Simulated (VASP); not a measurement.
# Zr2Ir (I4/mcm) in VASP: a series of runs

The runs below take Zr2Ir through single point, with PBE.

Everything below comes from runs of VASP 6.6.1. Logs are shortened: lines on timing, memory, paths and dates and some standing lists are left out, and cuts for length are marked.

## (1) The crystal as given

Symmetry: I4/mcm, No. 140, tetragonal system. Conventional cell: a = 6.531 Å, b = 6.531 Å, c = 5.738 Å, α = 90.00°, β = 90.00°, γ = 90.00°. Zr (site symmetry m2m) has 4 Ir at 2.82 Å and 3 Zr at 3.15 to 3.22 Å as nearest neighbours. Around Ir (site symmetry 422) lie 8 Zr at 2.82 Å and 2 Ir at 2.87 Å.

The cell is a database's computed one.

## (2) Single point, PBE

INCAR

```
  ALGO = Fast
  EDIFF = 1E-7
  ENCUT = 520
  GGA = PE
  ISIF = 2
  ISMEAR = 0
  LASPH = True
  LCHARG = False
  LREAL = False
  LWAVE = False
  NBANDS = 42
  NELM = 100
  PREC = Accurate
  SIGMA = 0.1
```

KPOINTS

```
k-points
0
Gamma
  10 10 10
```

POSCAR

```
Zr2Ir
1.0
   -3.2653551634      3.2653551634      2.8688845044
    3.2653551634     -3.2653551634      2.8688845044
    3.2653551634      3.2653551634     -2.8688845044
Zr Ir
4 2
Direct
    0.6707446252      0.1707446252      0.8414892503
    0.3292553748      0.8292553748      0.1585107497
    0.8292553748      0.6707446252      0.5000000000
    0.1707446252      0.3292553748      0.5000000000
    0.7500000000      0.7500000000      0.0000000000
    0.2500000000      0.2500000000      0.0000000000
```

Potentials or basis: VASP PAW PBE potentials, release 64 (Zr_sv, Ir).

On the command line:

```console
$ cat potpaw_PBE.64/Zr_sv/POTCAR potpaw_PBE.64/Ir/POTCAR > POTCAR
$ mpirun -np 1 vasp_std > vasp.out
```

OUTCAR:

```text
EDIFF = 1E-7
   ENCUT = 520
   GGA = PE
   ISIF = 2
   ISMEAR = 0
   LASPH = True
   LREAL = False
   NELM = 100
   PREC = Accurate

 ion  position               nearest neighbor table
   1  0.671  0.171  0.841-   6 2.82   5 2.82   5 2.82   6 2.82   2 3.15   2 3.22   2 3.22   3 3.43
                             4 3.43   3 3.43   4 3.43   4 3.63   3 3.63   3 3.63   4 3.63
   2  0.329  0.829  0.159-   6 2.82   5 2.82   5 2.82   6 2.82   1 3.15   1 3.22   1 3.22   4 3.43
                             3 3.43   3 3.43   4 3.43   3 3.63   4 3.63   3 3.63   4 3.63
   3  0.829  0.671  0.500-   6 2.82   5 2.82   5 2.82   6 2.82   4 3.15   4 3.22   4 3.22   1 3.43
                             2 3.43   1 3.43   2 3.43   2 3.63   1 3.63   1 3.63   2 3.63
   4  0.171  0.329  0.500-   5 2.82   6 2.82   6 2.82   5 2.82   3 3.15   3 3.22   3 3.22   1 3.43
                             2 3.43   2 3.43   1 3.43   1 3.63   2 3.63   1 3.63   2 3.63
   5  0.750  0.750  0.000-   2 2.82   1 2.82   3 2.82   3 2.82   4 2.82   4 2.82   1 2.82   2 2.82
                             6 2.87   6 2.87
   6  0.250  0.250  0.000-   2 2.82   1 2.82   4 2.82   4 2.82   3 2.82   3 2.82   1 2.82   2 2.82
                             5 2.87   5 2.87

  LATTYP: Found a body centered tetragonal cell.
 ALAT       =     6.5307103268
 C/A-ratio  =     0.8785826842

  Lattice vectors:

 A1 = (  -3.2653551634,   3.2653551634,   2.8688845044)
 A2 = (   3.2653551634,  -3.2653551634,   2.8688845044)
 A3 = (   3.2653551634,   3.2653551634,  -2.8688845044)

Analysis of symmetry for initial positions (statically):
=====================================================================
 Subroutine PRICEL returns:
 Original cell was already a primitive cell.

 Routine SETGRP: Setting up the symmetry group for a
 body centered tetragonal supercell.

 Subroutine GETGRP returns: Found 16 space group operations
 (whereof  8 operations were pure point group operations)
 out of a pool of 16 trial point group operations.

The static configuration has the point symmetry C_4h.
 The point group associated with its full space group is D_4h.

Analysis of symmetry for dynamics (positions and initial velocities):
=====================================================================
 Subroutine PRICEL returns:
 Original cell was already a primitive cell.

 Routine SETGRP: Setting up the symmetry group for a
 body centered tetragonal supercell.

 Subroutine GETGRP returns: Found 16 space group operations
 (whereof  8 operations were pure point group operations)
 out of a pool of 16 trial point group operations.

The dynamic configuration has the point symmetry C_4h.
 The point group associated with its full space group is D_4h.

 Subroutine INISYM returns: Found 16 space group operations
 (whereof  8 operations are pure point group operations),
 and found     1 'primitive' translations

----------------------------------------------------------------------------------------

                                     Primitive cell

  volume of cell :     122.3584

  direct lattice vectors                    reciprocal lattice vectors
    -3.265355163  3.265355163  2.868884504     0.000000000  0.153122700  0.174283768
     3.265355163 -3.265355163  2.868884504     0.153122700  0.000000000  0.174283768
     3.265355163  3.265355163 -2.868884504     0.153122700  0.153122700  0.000000000

  length of vectors
     5.436505034  5.436505034  5.436505034     0.231994381  0.231994381  0.216548199

  position of ions in fractional coordinates (direct lattice)
     0.670744625  0.170744625  0.841489250
     0.329255375  0.829255375  0.158510750
     0.829255375  0.670744625  0.500000000
     0.170744625  0.329255375  0.500000000
     0.750000000  0.750000000  0.000000000
     0.250000000  0.250000000  0.000000000

  ion indices of the primitive-cell ions
   primitive index   ion index
                 1           1
                 2           2
                 3           3
                 4           4
                 5           5
                 6           6

----------------------------------------------------------------------------------------

 KPOINTS: k-points

Automatic generation of k-mesh.
 Grid dimensions read from file:
 generate k-points for:   10   10   10

 Generating k-lattice:

  Cartesian coordinates                     Fractional coordinates (reciprocal lattice)
     0.000000000  0.015312270  0.017428377     0.100000000  0.000000000 -0.000000000
     0.015312270  0.000000000  0.017428377     0.000000000  0.100000000 -0.000000000
     0.015312270  0.015312270  0.000000000     0.000000000  0.000000000  0.100000000

  Length of vectors
     0.023199438  0.023199438  0.021654820

  Shift w.r.t. Gamma in fractional coordinates (k-lattice)
     0.000000000  0.000000000  0.000000000

 Subroutine IBZKPT returns following result:
 ===========================================

 Found    102 irreducible k-points:

 Following reciprocal coordinates:
            Coordinates               Weight
  0.000000  0.000000  0.000000      1.000000
  0.100000  0.000000 -0.000000      8.000000
  0.200000  0.000000 -0.000000      8.000000
  0.300000  0.000000 -0.000000      8.000000
  0.400000  0.000000 -0.000000      8.000000
  0.500000  0.000000  0.000000      4.000000
[... 16 lines left out ...]
  0.300000  0.300000 -0.000000      8.000000
  0.400000  0.300000 -0.000000     16.000000
 [... further k-points ...]
   k-points           NKPTS =    102   k-points in BZ     NKDIM =    102   number of bands    NBANDS=     42
   number of dos      NEDOS =    301   number of ions     NIONS =      6
   total plane-waves  NPLWV =  64000
   dimension x,y,z NGX =    40 NGY =   40 NGZ =   40
   dimension x,y,z NGXF=    80 NGYF=   80 NGZF=   80
   ions per type =               4   2
   NGX,Y,Z   is equivalent  to a cutoff of  12.23, 12.23, 12.23 a.u.
   NGXF,Y,Z  is equivalent  to a cutoff of  24.46, 24.46, 24.46 a.u.
 SYSTEM =  unknown system
   PREC   = accura    normal or accurate (medium, high low for compatibility)
   ISTART =      0    job   : 0-new  1-cont  2-samecut
   ICHARG =      2    charge: 1-file 2-atom 10-const
   ISPIN  =      1    spin polarized calculation?
   LNONCOLLINEAR =      F non collinear calculations
   LSORBIT =      F    spin-orbit coupling
   LASPH  =      T    aspherical Exc in radial PAW
   ENCUT  =  520.0 eV  38.22 Ry    6.18 a.u.  10.11 10.11 10.11*2*pi/ulx,y,z
   NELM   =    100;   NELMIN=  2; NELMDL= -5     # of ELM steps
   EDIFF  = 0.1E-06   stopping-criterion for ELM
   LREAL  =      F    real-space projection
   EDIFFG = 0.1E-05   stopping-criterion for IOM
   NSW    =      0    number of steps for IOM
   IBRION =     -1    ionic relax: 0-MD 1-quasi-New 2-CG
   NFREE  =      0    steps in history (QN), initial steepest desc. (CG)
   ISIF   =      2    stress and relaxation
   ISYM   =      2    0-nonsym 1-usesym 2-fastsym
   POTIM  = 0.5000    time-step for ionic-motion
   TEBEG  =    0.0;   TEEND  =   0.0 temperature during run
   PSTRESS=    0.0 pullay stress
   NELECT =      66.0000    total number of electrons
   NUPDOWN=      -1.0000    fix difference up-down
   EMIN   =  10.00;   EMAX   =-10.00  energy-range for DOS
   EFERMI =   0.00;   METHOD = LEGACY
   ISMEAR =     0;   SIGMA  =   0.10  broadening in eV -4-tet -1-fermi 0-gaus
   EFERMI_NEDOS =   21; number of points for ismear=-14 and -15
   IALGO  =     68    algorithm
   IMIX   =      4    mixing-type and parameters
     AMIX     =   0.40;   BMIX     =  1.00
     AMIX_MAG =   1.60;   BMIX_MAG =  1.00
  volume/ion in A,a.u.               =      20.39       137.62
  Fermi-wavevector in a.u.,A,eV,Ry     =   1.332636  2.518317 24.162837  1.775918
  Thomas-Fermi vector in A             =   2.461556
   LORBIT       =      0    0 simple, 1 ext, 2 COOP (PROOUT), +10 PAW based schemes
   GGA     = PE    functional components
   LHFCALC =     F    Hartree Fock is set to
   AEXX    =    0.0000 exact exchange contribution
   IVDW    =     0    specifies the selected vdW correction
   LEPSILON=     F    determine dielectric tensor
   LRPA    =     F    only Hartree local field effects (RPA)
 non-spin polarized calculation
 RMM-DIIS sequential band-by-band and
 Gauss-broadening in eV      SIGMA  =   0.10
  energy-cutoff  :      520.00
  volume of cell :      122.36
 maximum number of plane-waves:      3326
   NGX = 21   NGY = 21   NGZ = 21

 number of electron      66.0000000 magnetization

 Free energy of the ion-electron system (eV)
  ---------------------------------------------------
  ext. energy  EPLUGINS =         0.00000000
  ---------------------------------------------------
  free energy    TOTEN  =       -55.92571571 eV

  energy without entropy =      -55.88791292  energy(sigma->0) =      -55.90681431

 E-fermi :   9.0038     XC(G=0): -11.7022

 val. band max:        9.0008460038   @ k =   0.3000   0.1000  -0.0000
 cond. band min:       9.0222438711   @ k =   0.3000   0.2000  -0.0000
 fundamental gap:      0.0213978673
 Fermi energy:         9.0037807742

 k-point     1 :       0.0000    0.0000    0.0000
  band No.  band energies     occupation
      1     -39.8039      2.00000
      2     -39.7430      2.00000
      3     -39.7012      2.00000
      4     -39.7012      2.00000
      5     -18.0696      2.00000
      6     -17.9431      2.00000
[... 34 lines left out ...]
     41      10.6980      0.00000
     42      11.6347      0.00000

 k-point     2 :       0.1000    0.0000   -0.0000
  band No.  band energies     occupation
      1     -39.8012      2.00000
      2     -39.7426      2.00000
      3     -39.7030      2.00000
      4     -39.7023      2.00000
      5     -18.0729      2.00000
      6     -17.9589      2.00000
[... 34 lines left out ...]
     41      11.0315      0.00000
     42      11.7649      0.00000

 k-point     3 :       0.2000    0.0000   -0.0000
  band No.  band energies     occupation
      1     -39.7934      2.00000
      2     -39.7416      2.00000
      3     -39.7079      2.00000
      4     -39.7055      2.00000
      5     -18.0797      2.00000
      6     -17.9966      2.00000
[... 34 lines left out ...]
     41      11.3311      0.00000
     42      12.0452      0.00000

 k-point     4 :       0.3000    0.0000   -0.0000
  band No.  band energies     occupation
      1     -39.7817      2.00000
      2     -39.7410      2.00000
      3     -39.7149      2.00000
      4     -39.7101      2.00000
      5     -18.0845      2.00000
      6     -18.0319      2.00000
[... 844 lines left out ...]
     41      11.1277      0.00000
     42      11.5685      0.00000

 k-point    23 :       0.3000    0.3000   -0.0000
  band No.  band energies     occupation
      1     -39.7542      2.00000
      2     -39.7468      2.00000
      3     -39.7297      2.00000
      4     -39.7157      2.00000
      5     -18.0923      2.00000
      6     -17.9816      2.00000
[... 34 lines left out ...]
     41      11.7694      0.00000
     42      12.3137      0.00000

 k-point    24 :       0.4000    0.3000   -0.0000
  band No.  band energies     occupation
      1     -39.7608      2.00000
      2     -39.7415      2.00000
      3     -39.7335      2.00000
      4     -39.7105      2.00000
      5     -18.0717      2.00000
      6     -17.9838      2.00000
[... 34 lines left out ...]
     41      11.7522      0.00000
     42      12.3706      0.00000

 [... further k-points ...]
[... 5 lines left out ...]
  --------------------------------------------------------------------------------------
  -------------------------------------------------------------------------------------
  Total       -0.0168845     -0.0168845      0.0906600      0.0000000     -0.0000000      0.0000000
  in kB       -0.2210877     -0.2210877      1.1871137      0.0000000     -0.0000000      0.0000000
  external PRESSURE =       0.2483127 kB  Pullay stress =       0.0000000 kB

 VOLUME and BASIS-vectors are now :
 -----------------------------------------------------------------------------
  energy-cutoff  :      520.00
  volume of cell :      122.36
      direct lattice vectors                 reciprocal lattice vectors
    -3.265355163  3.265355163  2.868884504     0.000000000  0.153122700  0.174283768
     3.265355163 -3.265355163  2.868884504     0.153122700  0.000000000  0.174283768
     3.265355163  3.265355163 -2.868884504     0.153122700  0.153122700  0.000000000

 POSITION                                       TOTAL-FORCE (eV/Angst)
 -----------------------------------------------------------------------------------
      1.11508      4.38044      0.00000         0.001551      0.001551     -0.000000
      2.15027     -1.11508      2.86888        -0.001551     -0.001551      0.000000
      1.11508      2.15027      2.86888         0.001551     -0.001551     -0.000000
      2.15027      1.11508      0.00000        -0.001551      0.001551     -0.000000
      0.00000      0.00000      4.30333         0.000000      0.000000     -0.000000
      0.00000      0.00000      1.43444         0.000000      0.000000     -0.000000
 -----------------------------------------------------------------------------------
    total drift:                                0.000000      0.000000      0.000000

  FREE ENERGIE OF THE ION-ELECTRON SYSTEM (eV)
  ---------------------------------------------------
  free  energy   TOTEN  =       -55.9257157120 eV

  energy  without entropy=      -55.8879129153  energy(sigma->0) =      -55.90681431
```

Run time: 14 min. Hardware: 1 thread of Intel Xeon 6975P-C (Granite Rapids), shared host; peak memory 0.56 GiB.

What came out:

```yaml
Free_energy: -55.9257 eV
Pressure: 0.0 GPa
Band_gap_on_the_k_mesh: none (metal or under the smearing width)
```

Forces in eV/Å, atoms in the order of the input:
```
Zr   0.002  0.002  0.000
Zr  -0.002 -0.002  0.000
Zr   0.002 -0.002  0.000
Zr  -0.002  0.002  0.000
Ir   0.000  0.000  0.000
Ir   0.000  0.000  0.000
```

Spin-orbit coupling is left out, which matters for the levels of Ir.

(Part 1 of 2 ends here.)
